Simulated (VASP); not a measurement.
# Ca3P2 (P4mm) in VASP: a series of runs, part 2 of 2

VASP 6.6.1. The steps go on from the part before.

### Step 4. Single point, PBEsol (all Ca atoms moved +0.225 Å, as atom 1 along Cartesian [0 1 0])

File INCAR:

```
PREC = Accurate ; ENCUT = 520
EDIFF = 1E-6 ; ISMEAR = 0
SIGMA = 0.03 ; LREAL = False
LASPH = True ; NELM = 100
ALGO = Fast ; ISIF = 2
LWAVE = False ; LCHARG = True
GGA = PS ; LELF = True
LVHAR = True ; NBANDS = 28
```

File KPOINTS:

```
regular mesh
0
Gamma
  6 6 6
```

File POSCAR:

```
Ca3P2
1.0
    5.3100000000      0.0000000000      0.0000000000
    0.0000000000      5.3100000000      0.0000000000
    0.0000000000      0.0000000000      5.3100000000
Ca P
3 2
Direct
    0.0000000000      0.5423728814      0.5000000000
    0.5000000000      0.0423728814      0.5000000000
    0.5000000000      0.5423728814      0.0000000000
    0.0000000000      0.0000000000      0.0000000000
    0.5000000000      0.5000000000      0.5000000000
```

Potentials or basis: VASP PAW PBE potentials, release 64 (Ca_sv, P).

Started as:

```console
$ cat potpaw_PBE.64/Ca_sv/POTCAR potpaw_PBE.64/P/POTCAR > POTCAR
$ mpirun -np 1 vasp_std > vasp.out
```

OUTCAR:

```text
PREC = Accurate
   ENCUT = 520
   EDIFF = 1E-6
   ISMEAR = 0
   LREAL = False
   LASPH = True
   NELM = 100
   ISIF = 2
   GGA = PS

 ion  position               nearest neighbor table
   1  0.000  0.542  0.500-   5 2.66   5 2.66
   2  0.500  0.042  0.500-   5 2.43   5 2.88
   3  0.500  0.542  0.000-   5 2.66   5 2.66
   4  0.000  0.000  0.000-
   5  0.500  0.500  0.500-   2 2.43   1 2.66   3 2.66   3 2.66   1 2.66   2 2.88

  LATTYP: Found a simple cubic cell.
 ALAT       =     5.3100000000

  Lattice vectors:

 A1 = (   5.3100000000,   0.0000000000,   0.0000000000)
 A2 = (   0.0000000000,   5.3100000000,   0.0000000000)
 A3 = (   0.0000000000,   0.0000000000,   5.3100000000)

Analysis of symmetry for initial positions (statically):
=====================================================================
 Subroutine PRICEL returns:
 Original cell was already a primitive cell.

 Routine SETGRP: Setting up the symmetry group for a
 simple cubic supercell.

 Subroutine GETGRP returns: Found  8 space group operations
[... 174 lines left out ...]
 E-fermi :   2.6748     XC(G=0):  -8.5207

 val. band max:        2.4956917467   @ k =   0.0000   0.0000   0.0000
 cond. band min:       2.8672069838   @ k =   0.0000   0.0000   0.0000
 fundamental gap:      0.3715152371
 Fermi energy:         2.6747959173

 k-point     1 :       0.0000    0.0000    0.0000
  band No.  band energies     occupation
      1     -38.3274      2.00000
      2     -38.3074      2.00000
      3     -38.2269      2.00000
      4     -19.5169      2.00000
      5     -19.5059      2.00000
      6     -19.5059      2.00000
[... 733 lines left out ...]
     27       5.9969      0.00000
     28       6.2190      0.00000

 [... further k-points ...]

------------------------ aborting loop because EDIFF is reached ----------------------------------------

  FORCE on cell =-STRESS in cart. coord.  units (eV):
  Direction    XX          YY          ZZ          XY          YZ          ZX
  --------------------------------------------------------------------------------------
  -------------------------------------------------------------------------------------
  Total       -1.6715419      0.9463532     -1.6715419      0.0000000      0.0000000      0.0000000
  in kB      -17.8872796     10.1269879    -17.8872796      0.0000000      0.0000000      0.0000000
  external PRESSURE =      -8.5491905 kB  Pullay stress =       0.0000000 kB

 VOLUME and BASIS-vectors are now :
 -----------------------------------------------------------------------------
  energy-cutoff  :      520.00
  volume of cell :      149.72
      direct lattice vectors                 reciprocal lattice vectors
     5.310000000  0.000000000  0.000000000     0.188323917  0.000000000  0.000000000
     0.000000000  5.310000000  0.000000000     0.000000000  0.188323917  0.000000000
     0.000000000  0.000000000  5.310000000     0.000000000  0.000000000  0.188323917

 POSITION                                       TOTAL-FORCE (eV/Angst)
 -----------------------------------------------------------------------------------
      0.00000      2.88000      2.65500         0.000000      0.258806      0.000000
      2.65500      0.22500      2.65500        -0.000000     -2.236982      0.000000
      2.65500      2.88000      0.00000        -0.000000      0.258806     -0.000000
      0.00000      0.00000      0.00000        -0.000000     -0.341315     -0.000000
      2.65500      2.65500      2.65500        -0.000000      2.060686     -0.000000
 -----------------------------------------------------------------------------------
    total drift:                               -0.000000      0.001618      0.000000

  FREE ENERGIE OF THE ION-ELECTRON SYSTEM (eV)
  ---------------------------------------------------
  free  energy   TOTEN  =       -21.3838455157 eV

  energy  without entropy=      -21.3838455157  energy(sigma->0) =      -21.38384552
```

OSZICAR:

```text
N       E                     dE             d eps       ncg     rms          rms(c)
DAV:   1     0.349064489179E+03    0.34906E+03   -0.19006E+04  2240   0.129E+03
DAV:   2     0.201623640718E+01   -0.34705E+03   -0.34072E+03  2452   0.371E+02
DAV:   3    -0.210891918223E+02   -0.23105E+02   -0.22939E+02  3556   0.745E+01
[... 13 lines left out ...]
RMM:  17    -0.213838393354E+02   -0.59752E-06   -0.69861E-05  3909   0.403E-02    0.209E-02
RMM:  18    -0.213838419347E+02   -0.25993E-05   -0.26441E-05  3676   0.211E-02    0.142E-02
RMM:  19    -0.213838433681E+02   -0.14333E-05   -0.10946E-05  2996   0.139E-02    0.114E-02
RMM:  20    -0.213838448358E+02   -0.14677E-05   -0.55718E-06  2981   0.133E-02    0.244E-03
RMM:  21    -0.213838455157E+02   -0.67989E-06   -0.33121E-06  2378   0.933E-03
   1 F= -.21383846E+02 E0= -.21383846E+02  d E =-.260921E-19
```

Run time: 2 min. Hardware: 1 thread of Intel Xeon 6975P-C (Granite Rapids), shared host; peak memory 0.33 GiB.

Results:

* Free energy: -21.3838 eV
* Pressure: -0.9 GPa
* Largest force: 2.237 eV/Å
* Band gap on the k mesh: 0.37 eV, direct

Forces in eV/Å, atoms in the order of the input:
```
Ca   0.000  0.259  0.000
Ca   0.000 -2.237  0.000
Ca   0.000  0.259  0.000
P    0.000 -0.341  0.000
P    0.000  2.061  0.000
```

Stress tensor (GPa, compression positive):
```
-1.79  0.00  0.00
 0.00  1.01  0.00
 0.00  0.00 -1.79
```

Caveat: the PAW data sets were made with another functional, which shifts forces and pressure a little.

### Step 5. Overview

| cell | gap on the mesh (eV) | pressure (GPa) | largest force (eV/Å) |
| --- | --- | --- | --- |
| all Ca atoms moved -0.300 Å, as atom 1 along Cartesian [0 1 0] | 0.43 | -0.4 | 3.22 |
| all Ca atoms moved -0.150 Å, as atom 1 along Cartesian [0 1 0] | 0.33 | -1.2 | 1.40 |
| all Ca atoms moved +0.225 Å, as atom 1 along Cartesian [0 1 0] | 0.37 | -0.9 | 2.24 |

Alike in all rows: task single point; level PBEsol; potentials or basis VASP PAW PBE potentials, release 64 (Ca_sv, P); no spin polarisation; k mesh 6 × 6 × 6; cutoff (eV) 520; smearing gaussian 0.03 eV.

Caveats: the PAW data sets were made with another functional, which shifts forces and pressure a little.

Total energies depend on the potentials used, so only differences within one code and one set of settings carry meaning.
